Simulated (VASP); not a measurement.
# Si (P-1) in VASP: further runs

Si is run at these levels: PBE; tasks: single point.

Program: VASP 6.6.1. These are calculated values, not measurements. Logs are shortened: lines on timing, memory, paths and dates and some standing lists are left out, and cuts for length are marked.

## Step 1: The cell of the first run

The typed cell holds 1 atom: a = 2.527 Å, b = 2.511 Å, c = 2.373 Å, α = 89.68°, β = 89.14°, γ = 119.35°.

## Step 2: Single point, PBE

The input, INCAR:

```
ALGO = Normal
EDIFF = 1E-6
ENCUT = 520
GGA = PE
ISIF = 2
ISMEAR = -1
LASPH = T
LCHARG = T
LELF = T
LREAL = F
LVHAR = T
LWAVE = F
NBANDS = 8
NELM = 60
PREC = Accurate
SIGMA = 0.15
```

The input, KPOINTS:

```
k-points
0
Gamma
  16 16 14
```

The input, POSCAR:

```
Si
1.0
    2.5270000000      0.0189525000      0.0189525000
   -1.2470866550      2.1789697500      0.0069370950
    0.0177975000      0.0177975000      2.3730000000
Si
1
Direct
    0.0000000000      0.0000000000      0.0000000000
```

Potentials or basis: VASP PAW PBE potentials, release 64 (Si).

Started as:

```bash
cat potpaw_PBE.64/Si/POTCAR > POTCAR
mpirun -np 1 vasp_std > vasp.out
```

OUTCAR:

```text
EDIFF = 1E-6
   ENCUT = 520
   GGA = PE
   ISIF = 2
   ISMEAR = -1
   LASPH = T
   LREAL = F
   NELM = 60
   PREC = Accurate

 ion  position               nearest neighbor table
   1  0.000  0.000  0.000-

  LATTYP: Found a triclinic cell.
 ALAT       =     4.3771381933
 B/A-ratio  =     0.5735742949
 C/A-ratio  =     0.5421655366
 COS(alpha) =     0.0055466253
 COS(beta)  =     0.0150545564
 COS(gamma) =     0.8641498197

  Lattice vectors:

 A1 = (   0.0328266900,   4.3768920000,   0.0328266900)
 A2 = (  -1.2470866550,   2.1789697500,   0.0069370950)
 A3 = (   0.0177975000,   0.0177975000,   2.3730000000)

Analysis of symmetry for initial positions (statically):
=====================================================================
 Subroutine PRICEL returns:
 Original cell was already a primitive cell.

 Routine SETGRP: Setting up the symmetry group for a
 triclinic supercell.

 Subroutine GETGRP returns: Found  2 space group operations
 (whereof  2 operations were pure point group operations)
 out of a pool of  2 trial point group operations.

The static configuration has the point symmetry S_2 .

Analysis of symmetry for dynamics (positions and initial velocities):
=====================================================================
 Subroutine PRICEL returns:
 Original cell was already a primitive cell.

 Routine SETGRP: Setting up the symmetry group for a
 triclinic supercell.

 Subroutine GETGRP returns: Found  2 space group operations
 (whereof  2 operations were pure point group operations)
 out of a pool of  2 trial point group operations.

The dynamic configuration has the point symmetry S_2 .

 Subroutine INISYM returns: Found  2 space group operations
 (whereof  2 operations are pure point group operations),
 and found     1 'primitive' translations

----------------------------------------------------------------------------------------

                                     Primitive cell

  volume of cell :      13.1210

  direct lattice vectors                    reciprocal lattice vectors
     2.527000000  0.018952500  0.018952500     0.394069372  0.225551957 -0.004647160
    -1.247086655  2.178969750  0.006937095    -0.003401957  0.456996277 -0.003401957
     0.017797500  0.017797500  2.373000000    -0.003137379 -0.003137379  0.421454562

  length of vectors
     2.527142140  2.510613953  2.373133477     0.454077032  0.457021601  0.421477916

  position of ions in fractional coordinates (direct lattice)
     0.000000000  0.000000000  0.000000000

  ion indices of the primitive-cell ions
   primitive index   ion index
                 1           1

----------------------------------------------------------------------------------------

 KPOINTS: k-points

Automatic generation of k-mesh.
 Grid dimensions read from file:
 generate k-points for:   16   16   14

 Generating k-lattice:

  Cartesian coordinates                     Fractional coordinates (reciprocal lattice)
     0.024629336  0.014096997 -0.000290447     0.062500000  0.000000000  0.000000000
    -0.000212622  0.028562267 -0.000212622    -0.000000000  0.062500000  0.000000000
    -0.000224098 -0.000224098  0.030103897     0.000000000  0.000000000  0.071428571

  Length of vectors
     0.028379815  0.028563850  0.030105565

  Shift w.r.t. Gamma in fractional coordinates (k-lattice)
     0.000000000  0.000000000  0.000000000

 Subroutine IBZKPT returns following result:
 ===========================================

 Found   1796 irreducible k-points:

 Following reciprocal coordinates:
            Coordinates               Weight
  0.000000  0.000000  0.000000      1.000000
  0.062500 -0.000000 -0.000000      2.000000
  0.125000 -0.000000 -0.000000      2.000000
  0.187500 -0.000000 -0.000000      2.000000
  0.250000 -0.000000 -0.000000      2.000000
  0.312500  0.000000  0.000000      2.000000
[... 16 lines left out ...]
 -0.187500  0.062500  0.000000      2.000000
 -0.125000  0.062500  0.000000      2.000000
 [... further k-points ...]
   k-points           NKPTS =   1796   k-points in BZ     NKDIM =   1796   number of bands    NBANDS=      8
   number of dos      NEDOS =    301   number of ions     NIONS =      1
   total plane-waves  NPLWV =   7200
   dimension x,y,z NGX =    20 NGY =   20 NGZ =   18
   dimension x,y,z NGXF=    40 NGYF=   40 NGZF=   36
   ions per type =               1
   NGX,Y,Z   is equivalent  to a cutoff of  13.16, 13.24, 12.61 a.u.
   NGXF,Y,Z  is equivalent  to a cutoff of  26.31, 26.49, 25.22 a.u.
 SYSTEM =  unknown system
   PREC   = accura    normal or accurate (medium, high low for compatibility)
   ISTART =      0    job   : 0-new  1-cont  2-samecut
   ICHARG =      2    charge: 1-file 2-atom 10-const
   ISPIN  =      1    spin polarized calculation?
   LNONCOLLINEAR =      F non collinear calculations
   LSORBIT =      F    spin-orbit coupling
   LASPH  =      T    aspherical Exc in radial PAW
   ENCUT  =  520.0 eV  38.22 Ry    6.18 a.u.   4.70  4.67  4.41*2*pi/ulx,y,z
   NELM   =     60;   NELMIN=  2; NELMDL= -5     # of ELM steps
   EDIFF  = 0.1E-05   stopping-criterion for ELM
   LREAL  =      F    real-space projection
   EDIFFG = 0.1E-04   stopping-criterion for IOM
   NSW    =      0    number of steps for IOM
   IBRION =     -1    ionic relax: 0-MD 1-quasi-New 2-CG
   NFREE  =      0    steps in history (QN), initial steepest desc. (CG)
   ISIF   =      2    stress and relaxation
   ISYM   =      2    0-nonsym 1-usesym 2-fastsym
   POTIM  = 0.5000    time-step for ionic-motion
   TEBEG  =    0.0;   TEEND  =   0.0 temperature during run
   PSTRESS=    0.0 pullay stress
   NELECT =       4.0000    total number of electrons
   NUPDOWN=      -1.0000    fix difference up-down
   EMIN   =  10.00;   EMAX   =-10.00  energy-range for DOS
   EFERMI =   0.00;   METHOD = LEGACY
   ISMEAR =    -1;   SIGMA  =   0.15  broadening in eV -4-tet -1-fermi 0-gaus
   EFERMI_NEDOS =   21; number of points for ismear=-14 and -15
   IALGO  =     38    algorithm
   IMIX   =      4    mixing-type and parameters
     AMIX     =   0.40;   BMIX     =  1.00
     AMIX_MAG =   1.60;   BMIX_MAG =  1.00
  volume/ion in A,a.u.               =      13.12        88.54
  Fermi-wavevector in a.u.,A,eV,Ry     =   1.101809  2.082117 16.517234  1.213982
  Thomas-Fermi vector in A             =   2.238242
   LORBIT       =      0    0 simple, 1 ext, 2 COOP (PROOUT), +10 PAW based schemes
   GGA     = PE    functional components
   LHFCALC =     F    Hartree Fock is set to
   AEXX    =    0.0000 exact exchange contribution
   IVDW    =     0    specifies the selected vdW correction
   LEPSILON=     F    determine dielectric tensor
   LRPA    =     F    only Hartree local field effects (RPA)
 non-spin polarized calculation
  energy-cutoff  :      520.00
  volume of cell :       13.12
 maximum number of plane-waves:       369
   NGX =  9   NGY =  9   NGZ =  9

 number of electron       4.0000000 magnetization

 Free energy of the ion-electron system (eV)
  ---------------------------------------------------
  ext. energy  EPLUGINS =         0.00000000
  ---------------------------------------------------
  free energy    TOTEN  =        -5.01465138 eV

  energy without entropy =       -4.98766011  energy(sigma->0) =       -5.00115575

 E-fermi :  11.2179     XC(G=0): -11.5270

 val. band max:       11.2092647780   @ k =   0.5000   0.5000   0.4286
 cond. band min:      11.2191614380   @ k =  -0.3750   0.5000   0.4286
 fundamental gap:      0.0098966600
 Fermi energy:        11.2179498949

 k-point     1 :       0.0000    0.0000    0.0000
  band No.  band energies     occupation
      1      -3.9699      2.00000
      2      18.8070      0.00000
      3      20.1086      0.00000
      4      22.6188      0.00000
      5      22.9861      0.00000
      6      23.6415      0.00000
      7      24.1957      0.00000
      8      29.5552      0.00000

 k-point     2 :       0.0625   -0.0000   -0.0000
  band No.  band energies     occupation
      1      -3.8532      2.00000
      2      18.4375      0.00000
      3      20.2035      0.00000
      4      21.2900      0.00000
      5      21.9564      0.00000
      6      24.2794      0.00000
      7      25.3643      0.00000
      8      30.7264      0.00000

 k-point     3 :       0.1250   -0.0000   -0.0000
  band No.  band energies     occupation
      1      -3.5033      2.00000
      2      16.9147      0.00000
      3      20.0474      0.00000
      4      20.5103      0.00000
      5      20.7279      0.00000
      6      24.5625      0.00000
      7      27.2006      0.00000
      8      33.1797      0.00000

 k-point     4 :       0.1875   -0.0000   -0.0000
  band No.  band energies     occupation
      1      -2.9217      2.00000
      2      14.5446      0.00000
      3      19.4486      0.00000
      4      19.6737      0.00000
      5      20.9851      0.00000
      6      24.8403      0.00000
      7      29.2599      0.00000
      8      34.5832      0.00000

 k-point     5 :       0.2500   -0.0000   -0.0000
  band No.  band energies     occupation
      1      -2.1108      2.00000
      2      12.0399      0.00831
      3      18.7411      0.00000
      4      19.0390      0.00000
      5      21.6517      0.00000
      6      25.3796      0.00000
      7      31.4983      0.00000
      8      33.5568      0.00000
[... 177 lines left out ...]
 k-point    22 :      -0.2500    0.0625    0.0000
  band No.  band energies     occupation
      1      -2.4502      2.00000
      2      13.3440      0.00000
      3      17.1727      0.00000
      4      20.9750      0.00000
      5      21.4024      0.00000
      6      25.2999      0.00000
      7      29.6623      0.00000
      8      34.5079      0.00000

 k-point    23 :      -0.1875    0.0625    0.0000
  band No.  band energies     occupation
      1      -3.1479      2.00000
      2      15.7883      0.00000
      3      18.1852      0.00000
      4      20.7730      0.00000
      5      21.2524      0.00000
      6      24.9772      0.00000
      7      27.7287      0.00000
      8      34.7971      0.00000

 k-point    24 :      -0.1250    0.0625    0.0000
  band No.  band energies     occupation
      1      -3.6152      2.00000
      2      17.6819      0.00000
      3      19.7075      0.00000
      4      20.4027      0.00000
      5      21.4459      0.00000
      6      24.7039      0.00000
      7      26.1645      0.00000
      8      32.7674      0.00000

 [... further k-points ...]
[... 5 lines left out ...]
  --------------------------------------------------------------------------------------
  -------------------------------------------------------------------------------------
  Total        1.7002454      1.7020870      1.6865994     -0.0396095     -0.1021823     -0.1018222
  in kB      207.6138417    207.8387122    205.9475582     -4.8366456    -12.4772937    -12.4333249
  external PRESSURE =     207.1333707 kB  Pullay stress =       0.0000000 kB

 VOLUME and BASIS-vectors are now :
 -----------------------------------------------------------------------------
  energy-cutoff  :      520.00
  volume of cell :       13.12
      direct lattice vectors                 reciprocal lattice vectors
     2.527000000  0.018952500  0.018952500     0.394069372  0.225551957 -0.004647160
    -1.247086655  2.178969750  0.006937095    -0.003401957  0.456996277 -0.003401957
     0.017797500  0.017797500  2.373000000    -0.003137379 -0.003137379  0.421454562

 POSITION                                       TOTAL-FORCE (eV/Angst)
 -----------------------------------------------------------------------------------
      0.00000      0.00000      0.00000         0.000000     -0.000000      0.000000
 -----------------------------------------------------------------------------------
    total drift:                               -0.000000      0.000000      0.000000

  FREE ENERGIE OF THE ION-ELECTRON SYSTEM (eV)
  ---------------------------------------------------
  free  energy   TOTEN  =        -5.0146513834 eV

  energy  without entropy=       -4.9876601074  energy(sigma->0) =       -5.00115575
```

Run time: 63 s. Hardware: 1 thread of Intel Xeon 6975P-C (Granite Rapids), shared host; peak memory 0.25 GiB.

What came out:

```yaml
Free_energy: -5.0147 eV
Pressure: 20.7 GPa
Band_gap_on_the_k_mesh: zero (band 2 reaches 18.81 eV, above the bottom of band 3 at 6.68 eV)
```

## Step 3: Single point, PBE

The input, INCAR:

```
SYSTEM = Si
  PREC = Accurate
  ENCUT = 520
  EDIFF = 1E-7
  ISMEAR = -1
  SIGMA = 0.15
  LREAL = .False.
  LASPH = .True.
  NELM = 60
  ALGO = Normal
  ISIF = 2
  LWAVE = .False.
  LCHARG = .True.
  GGA = PE
  LELF = .True.
  LVHAR = .True.
  NBANDS = 8
```

The input, KPOINTS:

```
regular mesh
0
Gamma
  16 16 14
  0 0 0
```

The input, POSCAR:

```
Si
1.0
    2.5270000000      0.0379050000      0.0379050000
   -1.2306733100      2.1694935000      0.0138741900
    0.0355950000      0.0355950000      2.3730000000
Si
1
Direct
    0.0000000000      0.0000000000      0.0000000000
```

Potentials or basis: VASP PAW PBE potentials, release 64 (Si).

Started as:

```bash
cat potpaw_PBE.64/Si/POTCAR > POTCAR
mpirun -np 1 vasp_std > vasp.out
```

It took 66 s on 1 thread of Intel Xeon 6975P-C (Granite Rapids), shared host; peak memory 0.25 GiB.

Results (log left out):

| Property | Result |
| --- | --- |
| Free energy | -5.0085 eV |
| Pressure | 20.8 GPa |
| Band gap on the k mesh | zero (band 2 reaches 18.83 eV, above the bottom of band 3 at 6.71 eV) |

Stress tensor (GPa, compression positive):
```
20.75 -1.10 -2.25
-1.10 20.74 -2.29
-2.25 -2.29 20.84
```

Levels at points of the mesh, in eV from the Fermi level:
| k point | band 1 | band 2 | band 3 | band 4 | band 5 |
| --- | --- | --- | --- | --- | --- |
| (0.00, 0.00, 0.00) | -15.19 | 7.61 | 8.91 | 11.22 | 11.95 |
| (0.50, 0.00, 0.00) | -8.23 | -7.66 | 6.27 | 6.92 | 14.10 |
| (0.00, 0.50, 0.00) | -7.95 | -7.57 | 5.70 | 6.60 | 14.43 |
| (0.50, 0.50, 0.00) | -7.69 | -7.47 | 5.11 | 6.25 | 14.76 |
| (0.00, 0.00, 0.50) | -9.67 | -8.02 | 15.07 | 15.33 | 16.18 |
| (0.50, 0.00, 0.50) | -3.51 | -2.29 | -1.91 | 0.97 | 10.53 |
| (0.00, 0.50, 0.50) | -3.32 | -2.19 | -1.54 | 1.02 | 9.88 |
| (0.50, 0.50, 0.50) | -3.12 | -2.10 | -1.18 | 1.07 | 9.22 |
